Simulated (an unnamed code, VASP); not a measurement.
## YSb in two plane-wave programs

Wanted: the spread between two codes on one cell, functional and k mesh. The cell comes out of the VASP series on this material, whose earlier steps may have relaxed, scaled or displaced it; both programs get it as it stands.

Calculated with the unnamed code; plane waves, with VASP 6.6.1 beside it; relaxation of cell and atoms at LDA.

### 1. Starting point

It takes space group Fm-3m (No. 225, cubic). Conventional cell: a = 6.063 Å, b = 6.063 Å, c = 6.063 Å, α = 90.00°, β = 90.00°, γ = 90.00°. Nearest to Sb lie 6 Y at 3.03 Å. Nearest to Y lie 6 Sb at 3.03 Å. Farther neighbours are not listed.

Coordinates:

```cif
data_structure
_symmetry_space_group_name_H-M 'Fm-3m'
_symmetry_Int_Tables_number 225
_cell_length_a 6.0631
_cell_length_b 6.0631
_cell_length_c 6.0631
_cell_angle_alpha 90.000
_cell_angle_beta 90.000
_cell_angle_gamma 90.000
_cell_volume 222.89
loop_
_atom_site_label
_atom_site_type_symbol
_atom_site_symmetry_multiplicity
_atom_site_Wyckoff_symbol
_atom_site_fract_x
_atom_site_fract_y
_atom_site_fract_z
_atom_site_occupancy
Sb1 Sb 4 a 0.00000 0.00000 0.00000 1
Y1 Y 4 b 0.50000 0.00000 0.00000 1
```

### 2. VASP: relaxation of cell and atoms, LDA

The relaxed volume is the usual yardstick between codes: its relative difference is about their pressure difference at one cell divided by the bulk modulus.

Lines of VASP's logs that name or quote its potential files are left out.

Input file INCAR:

```
SYSTEM = YSb
PREC = Accurate
ENCUT = 450
EDIFF = 1E-06
NELM = 100
ISMEAR = 0
SIGMA = 0.03
LREAL = .FALSE.
ALGO = Normal
GGA = CA
LORBIT = 11
LWAVE = .FALSE.
LCHARG = .FALSE.
KPAR = 2
IBRION = 2
NSW = 50
ISIF = 3
EDIFFG = -0.01
```

Input file POSCAR:

```
YSb
1.0
    0.0000000000      3.0315607745      3.0315607745
    3.0315607745      0.0000000000      3.0315607745
    3.0315607745      3.0315607745      0.0000000000
Sb Y
1 1
Direct
    0.0000000000      0.0000000000      0.0000000000
    0.5000000000      0.5000000000      0.5000000000
```

Input file KPOINTS:

```
Automatic mesh
0
Gamma
6 6 6
0 0 0
```

PAW data sets: Sb and Y_sv (LDA family, release 64).

On the command line:

```console
$ mpirun -np 2 vasp_std
```

Numbers of over 12 decimals in the logs are rounded to 6 here.

The program printed:

```text
[banner, memory and clock lines left out]
running    2 mpi-ranks, on    1 nodes
 distrk:  each k-point on    1 cores,    2 groups
 distr:  one band on    1 cores,    1 groups

 POSCAR found type information on POSCAR SbY
 POSCAR found :  2 types and       2 ions
 LDA part: xc-table for (Slater(with rela. corr.)+CA(PZ))
 , standard interpolation
 POSCAR, INCAR and KPOINTS ok, starting setup
 FFT: planning ... GRIDC
 FFT: planning ... GRID_SOFT
 FFT: planning ... GRID
 WAVECAR not read
 entering main loop
       N       E                     dE             d eps       ncg     rms          rms(c)
DAV:   1     0.478166306854E+02    0.47817E+02   -0.66014E+03   384   0.103E+03
DAV:   2    -0.111544588393E+02   -0.58971E+02   -0.55960E+02   512   0.220E+02
DAV:   3    -0.149084863587E+02   -0.37540E+01   -0.37186E+01   644   0.415E+01
DAV:   4    -0.150025442423E+02   -0.94058E-01   -0.93977E-01   540   0.610E+00
DAV:   5    -0.150046350309E+02   -0.20908E-02   -0.20906E-02   532   0.828E-01    0.279E+01
DAV:   6    -0.142993276008E+02    0.70531E+00   -0.13836E+00   436   0.666E+00    0.196E+01
DAV:   7    -0.142632096607E+02    0.36118E-01   -0.99264E-01   496   0.557E+00    0.318E+00
DAV:   8    -0.142264189641E+02    0.36791E-01   -0.37475E-01   448   0.378E+00    0.647E-01
DAV:   9    -0.142225916849E+02    0.38273E-02   -0.23525E-02   472   0.103E+00    0.291E-01
DAV:  10    -0.142225900792E+02    0.16056E-05   -0.73084E-04   496   0.235E-01    0.214E-01
DAV:  11    -0.142225700249E+02    0.20054E-04   -0.14240E-04   500   0.120E-01    0.735E-02
DAV:  12    -0.142225714973E+02   -0.14724E-05   -0.79683E-06   484   0.283E-02    0.820E-03
DAV:  13    -0.142225713627E+02    0.13463E-06   -0.33101E-06   504   0.877E-03
   1 F= -.14222571E+02 E0= -.14222091E+02  d E =-.142226E+02
 curvature:   0.00 expect dE= 0.000E+00 dE for cont linesearch  0.000E+00
 trial: gam= 0.00000 g(F)=  0.136E-60 g(S)=  0.144E-04 ort = 0.000E+00 (trialstep = 0.100E+01)
 search vector abs. value=  0.144E-04
 reached required accuracy - stopping structural energy minimisation
```

Hardware: 2 MPI ranks of Intel Xeon 6975P-C (Granite Rapids), shared host.

Parts of OUTCAR (step 2):

```text
ion  position               nearest neighbor table
   1  0.000  0.000  0.000-   2 3.03   2 3.03   2 3.03   2 3.03   2 3.03   2 3.03
   2  0.500  0.500  0.500-   1 3.03   1 3.03   1 3.03   1 3.03   1 3.03   1 3.03

  LATTYP: Found a face centered cubic cell.
 ALAT       =     6.0631215490

 Subroutine GETGRP returns: Found 48 space group operations
 (whereof 48 operations were pure point group operations)

The static configuration has the point symmetry O_h .

 Found     16 irreducible k-points:

   k-points           NKPTS =     16   k-points in BZ     NKDIM =     16   number of bands    NBANDS=     12

   dimension x,y,z NGX =    30 NGY =   30 NGZ =   30
   dimension x,y,z NGXF=    60 NGYF=   60 NGZF=   60

   ENCUT  =  450.0 eV  33.07 Ry    5.75 a.u.   7.42  7.42  7.42*2*pi/ulx,y,z

   NELECT =      16.0000    total number of electrons

 k-points in reciprocal lattice and weights: Automatic mesh
   0.00000000  0.00000000  0.00000000       0.005
   0.16666667  0.00000000  0.00000000       0.037
   0.33333333  0.00000000  0.00000000       0.037
   0.50000000  0.00000000  0.00000000       0.019
   0.16666667  0.16666667  0.00000000       0.028
   0.33333333  0.16666667  0.00000000       0.111
   0.50000000  0.16666667  0.00000000       0.111
  -0.33333333  0.16666667  0.00000000       0.111
  -0.16666667  0.16666667  0.00000000       0.056
[...]
-0.33333333  0.33333333  0.16666667       0.111
  -0.33333333  0.50000000  0.16666667       0.056

 average (electrostatic) potential at core
       1 -86.9954       2 -35.0696

 E-fermi :   5.2479

 k-point     1 :       0.0000    0.0000    0.0000
  band No.  band energies     occupation
      1     -36.9342      2.00000
      2     -17.0436      2.00000
      3     -17.0436      2.00000
      4     -17.0436      2.00000
      5      -4.6237      2.00000
      6       6.3321      0.00000
      7       6.3321      0.00000
      8       6.3321      0.00000
      9       6.5208      0.00000
     10       6.5208      0.00000
    ...

 k-point     2 :       0.1667    0.0000    0.0000
  band No.  band energies     occupation
    ...
      4     -17.0448      2.00000
      5      -4.3080      2.00000
      6       4.2427      2.00000
      7       4.9878      2.00000
      8       4.9878      2.00000
      9       6.9444      0.00000
     10       6.9444      0.00000
     11       7.1758      0.00000
     12       8.9582      0.00000

 k-point     3 :       0.3333    0.0000    0.0000
  band No.  band energies     occupation
    ...
      4     -17.0471      2.00000
      5      -3.5240      2.00000
      6       2.0924      2.00000
      7       3.9486      2.00000
      8       3.9486      2.00000
      9       7.6681      0.00000
     10       7.7952      0.00000
     11       7.7952      0.00000
     12      10.8103      0.00000

  Total       -0.0141077     -0.0141077     -0.0141077     -0.0000000      0.0000000      0.0000000
  in kB       -0.4056376     -0.4056376     -0.4056376     -0.0000000      0.0000000      0.0000000
  external PRESSURE =      -0.4056376 kB  Pullay stress =       0.0000000 kB

  energy-cutoff  :      450.00
  volume of cell :       55.72
      direct lattice vectors                 reciprocal lattice vectors
     0.000000000  3.031560774  3.031560774    -0.164931544  0.164931544  0.164931544
     3.031560774  0.000000000  3.031560774     0.164931544 -0.164931544  0.164931544
     3.031560774  3.031560774  0.000000000     0.164931544  0.164931544 -0.164931544

 POSITION                                       TOTAL-FORCE (eV/Angst)
 -----------------------------------------------------------------------------------
      0.00000      0.00000      0.00000        -0.000000      0.000000     -0.000000
      3.03156      3.03156      3.03156         0.000000     -0.000000      0.000000
 -----------------------------------------------------------------------------------
    total drift:                                0.000000     -0.000000      0.000000

  FREE ENERGIE OF THE ION-ELECTRON SYSTEM (eV)
  ---------------------------------------------------
  free  energy   TOTEN  =       -14.2225713627 eV

  energy  without entropy=      -14.2216103861  energy(sigma->0) =      -14.22209087

 reached required accuracy - stopping structural energy minimisation

 total charge
# of ion       s       p       d       f       tot
--------------------------------------------------
    1        1.126   1.481   0.017   0.000   2.625
    2        2.176   6.342   1.027   0.030   9.576
--------------------------------------------------
tot          3.303   7.824   1.044   0.030  12.201

[... 3 further parts left out ...]
```

The run keeps the 48 symmetry operations of its start, so it cannot find a distortion of lower symmetry.

### 3. The unnamed code: relaxation of cell and atoms, LDA

The unnamed code runs on its default PAW (the set named soft_2) files.

The same cell, functional (in two slightly different forms), mesh and smearing now go to the unnamed code, which takes its cutoff from its data sets.

Input file input.yaml:

```yaml
crystal:
  lattice:
    - [0.0, 3.0315607745, 3.0315607745]
    - [3.0315607745, 0.0, 3.0315607745]
    - [3.0315607745, 3.0315607745, 0.0]
  atoms:
    - { symbol: Sb, position: [0.0, 0.0, 0.0] }
    - { symbol: "Y", position: [0.5, 0.5, 0.5] }
hamiltonian:
  xc: lda
  pseudopotentials: { kind: paw }
kpoints:
  mp_grid: { grid: [6, 6, 6] }
scf:
  occupations: { method: gaussian, width: 0.03 }
relax:
  f_tol: 0.01
  max_steps: 60
  cell: { stress_tol: 0.05 }
output:
  forces: true
  stress: true
  write_density: true
  write_potential: true
  elf: true
  volumetric_format: npy
```

On the command line:

```console
$ dft run input.yaml --threads 4 --pin off --max-ram 9216MiB --backend cpu --events-out ev --progress --plain --runs-dir out
```

The program printed:

```text
Engine: dft, x86_64-unknown-linux-gnu
Pseudopotentials: kind: paw
Pseudopotential: Sb, paw, valence charge 15, recommended cutoff 420 eV (normal), Sb.paw
Pseudopotential: Y, paw, valence charge 11, recommended cutoff 420 eV (normal), Y.paw
Functional definition: SPW92
  exchange = slater_x
  correlation = pw_c
Crystal: 2 atoms, lattice volume = 55.722 Å³
Basis set: ecut = 420 eV, 1067 PW (Γ)
Bands: 17, of which v1, the nominal top of the filled ones, is band 13 counted from 1 (12 counted from 0)
Symmetry: 48 space group operations
Space group: Fm-3m (ITA 225), of the structure as read, at distance tolerance 3.8e-5 Å
k-points: 16 of 216
Non-local potential: Sb, projectors of the file, l = 0: 2, l = 1: 2, l = 2: 2, l = 3: 2
Non-local potential: Y, projectors of the file, l = 0: 3, l = 1: 2, l = 2: 2, l = 3: 1
PAW form: soft (Blöchl's): semilocal exchange-correlation on the pseudo side does not see the compensation charge
PAW frozen core: Sb, regenerated for the run's functional, and the local potential with it (the file was generated under x = pbe(κ = 0.804, μ = 0.219515), c = pbe(β = 0.066725))
PAW frozen core: Y, regenerated for the run's functional, and the local potential with it (the file was generated under x = pbe(κ = 0.804, μ = 0.219515), c = pbe(β = 0.066725))
PAW one-centre angular grid: Sb, 590 points (default); XC on 64 Gauss nodes
PAW one-centre angular grid: Y, 590 points (default); XC on 64 Gauss nodes
Initial density: superposition of atomic densities (neutral atoms: chi_scale 0, normalization atom), corrected by the library's trained network
Initial wavefunctions: pseudopotential atomic-orbital guess
Functional: x = slater, c = lda
SCF iter   1: F=—  HF=-10083.859683 eV  |F-HF|=—  |Δ(HF+E_count)|=         —  Δρ=5.78e-3  dr2=7.06e-3  ethr=1.77e-3  ⟨swp⟩=6.0  Hψ=1418  notcnv=0
preconditioner: auto → none  [insulator: Δε(μ)=0.770 eV  Ē_g=6.654 eV  σ=0.030 eV  W_gap=0.61  n_scr=14 (ndim 8)  ℏωp=14.1 eV  f_vac=0.000  D(μ)=2.78/eV (n_scr^D=26)  ε∞_Penn≈5.5]
SCF iter   2: F=—  HF=-10083.856639 eV  |F-HF|=—  |Δ(HF+E_count)|=   3.04e-3  Δρ=2.58e-3  dr2=1.23e-3  ethr=2.72e-5  ⟨swp⟩=1.9  Hψ=467  notcnv=0
SCF iter   3: F=—  HF=-10083.856395 eV  |F-HF|=—  |Δ(HF+E_count)|=   2.44e-4  Δρ=2.43e-4  dr2=2.43e-5  ethr=4.74e-6  ⟨swp⟩=2.1  Hψ=430  notcnv=0
SCF iter   4: F=—  HF=-10083.856384 eV  |F-HF|=—  |Δ(HF+E_count)|=   1.15e-5  Δρ=1.04e-4  dr2=5.87e-6  ethr=9.34e-8  ⟨swp⟩=2.0  Hψ=461  notcnv=0
SCF iter   5: F=—  HF=-10083.856382 eV  |F-HF|=—  |Δ(HF+E_count)|=   1.78e-6  Δρ=4.60e-5  dr2=1.15e-6  ethr=2.26e-8  ⟨swp⟩=2.9  Hψ=441  notcnv=0
SCF iter   6: F=—  HF=-10083.856382 eV  |F-HF|=—  |Δ(HF+E_count)|=   4.30e-7  Δρ=1.66e-5  dr2=1.41e-7  ethr=4.44e-9  ⟨swp⟩=2.1  Hψ=449  notcnv=0
SCF iter   7: F=-10083.856382 eV  HF=-10083.856382 eV  |F-HF|=7.75e-10  |Δ(HF+E_count)|=   6.79e-8  Δρ=1.45e-6  dr2=8.00e-10  ethr=3.85e-10  ⟨swp⟩=8.0  Hψ=1591  notcnv=0
SCF 1 converged in 7 iterations: F = -10083.856382 eV  dr2 = 8.00e-10
  greatest PAW one-centre occupation: 0.998 electrons in one spin orbital (limit 2), on the Sb atom at site 0 (counted from 0), in its partial waves of l = 2
relax step   1: F+E_penalty+E_count = -10083.85638160 eV  Δ(F+E_penalty+E_count) = +0.000e0 eV  max|allowed force component| = 1.315e-29 eV/Å  Δτ_max = 0.0000 Å  P = -0.168 GPa  Ω = 55.722 Å³  (7 SCF iters, dr2 threshold 1.00e-7 eV, accepted)
[...]
relax step   2: F+E_penalty+E_count = -10083.85642645 eV  Δ(F+E_penalty+E_count) = -4.485e-5 eV  max|allowed force component| = 8.086e-30 eV/Å  Δτ_max = 0.0000 Å  P = +0.155 GPa  Ω = 55.459 Å³  energy of the carried Pulay correction = +3.147e-5 eV  (4 SCF iters, dr2 threshold 7.09e-8 eV, accepted)
[...]
relax step   3: F+E_penalty+E_count = -10083.85647112 eV  Δ(F+E_penalty+E_count) = -4.466e-5 eV  max|allowed force component| = 7.248e-30 eV/Å  Δτ_max = 0.0000 Å  P = -0.001 GPa  Ω = 55.585 Å³  energy of the carried Pulay correction = +1.643e-5 eV  (4 SCF iters, dr2 threshold 5.97e-8 eV, accepted)
[...]
relax step   4: F+E_penalty+E_count = -10083.85645538 eV  Δ(F+E_penalty+E_count) = +1.574e-5 eV  max|allowed force component| = 5.423e-30 eV/Å  Δτ_max = 0.0000 Å  P = -0.001 GPa  Ω = 55.585 Å³  stress off target by 1.30e-3 GPa  SCF on the basis re-selected at this cell (its energy is not comparable with the rows above)  (5 SCF iters)
basis re-selected at this cell: Δ(F+E_penalty+E_count) = +1.574e-5 eV, ΔP = +0.000 GPa vs the last step (what re-selecting the basis moved, of the pressure what is left beyond the Pulay correction that the steps carried, after the strain that the cell walked since its last selection, with what the two solves' SCF thresholds leave and, on support functions, any second-order correction that the steps lacked; it is no m [...]
SCF converged after 5 iterations
Free energy (F): -10083.856455 eV
Harris-Foulkes:  -10083.856455 eV  (|F-HF|=9.09e-12)
Internal energy: -10083.855421 eV  (E = F + TS)
E sigma→0 (E₀):  -10083.855938 eV
Entropy (-TS):   -0.001034 eV (-0.517 meV/atom)
Fermi energy:    10.341886 eV
--- Per-component energies (eV) ---
  E_band       = -255.246088
  E_kinetic    = 517.276107
  E_local      = -2152.545153  (includes V_loc(G=0)·N_el)
  E_nonlocal   = 421.381291
  E_hartree    = 906.098417
  E_xc         = -311.487432
  E_vxc        = -298.421587  (∫ρ·V_xc dr)
  E_paw        = -7152.764027  (= ΣΔE_a)
  E_vpaw       = -555.133577  (= ΣTr[D̂ρ^β])
  E_aug_tail   = -0.000001  (compensation charges beyond the density's cutoff)
  E_ewald      = -2312.703033
  E_core_change = 0.888409  (= ΣΔE_core)
  E_smearing   = -0.001034  (= −TS)
  E_closure    = 0.000000  (closes the sum)
  Σ components = -10083.856455   (vs F -10083.856455, Δ=0.00e0)
--- Forces (eV/Å), atoms counted from 1 ---
  atom   1  Sb    -0.00000000    -0.00000000    -0.00000000
  atom   2  Y      0.00000000     0.00000000    -0.00000000
  max |Σ_I F_I| component: 1.02e-29 eV/Å
--- Stress (GPa, compression-positive) ---
       -0.001299      -0.000000      -0.000000
       -0.000000      -0.001299      -0.000000
       -0.000000      -0.000000      -0.001299
  P = ⅓ Tr σ = -0.0013 GPa (-0.013 kbar)
--- Band table (eV; the first three rows and the last of 16) ---
  k-point 0: bands = [... 9 lower, 0.4287, 11.4163, 11.4163, 11.4163, 11.6326, 11.6326, 11.6326, 12.3562]
  k-point 1: bands = [... 9 lower, 0.7419, 9.3315, 10.0823, 10.0823, 12.0574, 12.0574, 12.2789, 14.0687]
  k-point 2: bands = [... 9 lower, 1.5183, 7.1832, 9.0435, 9.0435, 12.7743, 12.9124, 12.9124, 15.9231]
  k-point 15: bands = [... 9 lower, 1.8387, 7.8281, 8.5337, 8.5759, 11.9576, 13.5229, 13.7721, 14.3010]
--- Relaxed structure (3 steps of the walk, 3 accepted, 1 SCFs on fresh bases) ---
  F+E_penalty+E_count = -10083.85645538 eV   max|allowed force component| = 5.423e-30 eV/Å   (the final SCF, on the basis selected at the relaxed cell)
  cell:  # Å, volume = 55.5849 Å³
    - [0, 3.029068, 3.029068]
    - [3.029068, 0, 3.029068]
    - [3.029068, 3.029068, 0]
  atoms:
    - { symbol: Sb, position: [0, 0, 0] }
    - { symbol: Y, position: [0.5, 0.5, 0.5] }
```

It took 2.8 s on 4 threads of Intel Xeon Platinum 8488C (Sapphire Rapids), shared host; peak memory 0.39 GiB; 5.2 s of CPU time.

### 4. Side by side

Known differences besides the PAW data sets themselves: the two LDA forms differ slightly; both relaxations stop at a tolerance, which leaves soft axes loose, and VASP keeps its plane-wave basis; the data sets hold 26 valence electrons in the unnamed code (default PAW (the set named soft_2) files) and 16 in VASP; the cutoff is 420 eV in the unnamed code and 450 eV in VASP; the unnamed code makes its cores anew for this functional, VASP keeps those of its LDA data sets; the unnamed code adds a Pulay correction to the stress that steers its cell, VASP none. Total energies have different zeros and are not compared.

The two programs side by side:

```csv
quantity,unnamed code,VASP,difference
volume (Å³),55.58,55.72,-0.25 %
"edge a after relaxation, in the typed setting (Å)",4.284,4.287,-0.08 %
```

The walks stopped with 0.00 GPa left in the unnamed code and -0.04 GPa in VASP; each walk ends within a tolerance, so the volume difference is uncertain by about these residues over the bulk modulus, most in soft cells.

### 5. Outcome

- difference in volume (relaxation of cell and atoms, LDA): -0.25 %

**Reading.** The difference in volume is -0.25 % (relaxation of cell and atoms, LDA), within the 1.2 % picked in this series as the mark of a large difference, as far as the stopping tolerances let one tell. 1 further run on this material is not shown. How closely two codes agree says nothing of how well the functional describes the real material.

[Lines on the potential files, build, host, timing and source positions are cut from VASP's logs without a mark.]

[Logs are printed without paths, hosts, clocks, repeated set-up lines and the standing remarks that a program may print on its own settings, such as how far it seeks lower states.]

[Hosts, paths, dates, database ids (printed as entryN), source tags and the programs' standing remarks are cut or masked in the printed files.]
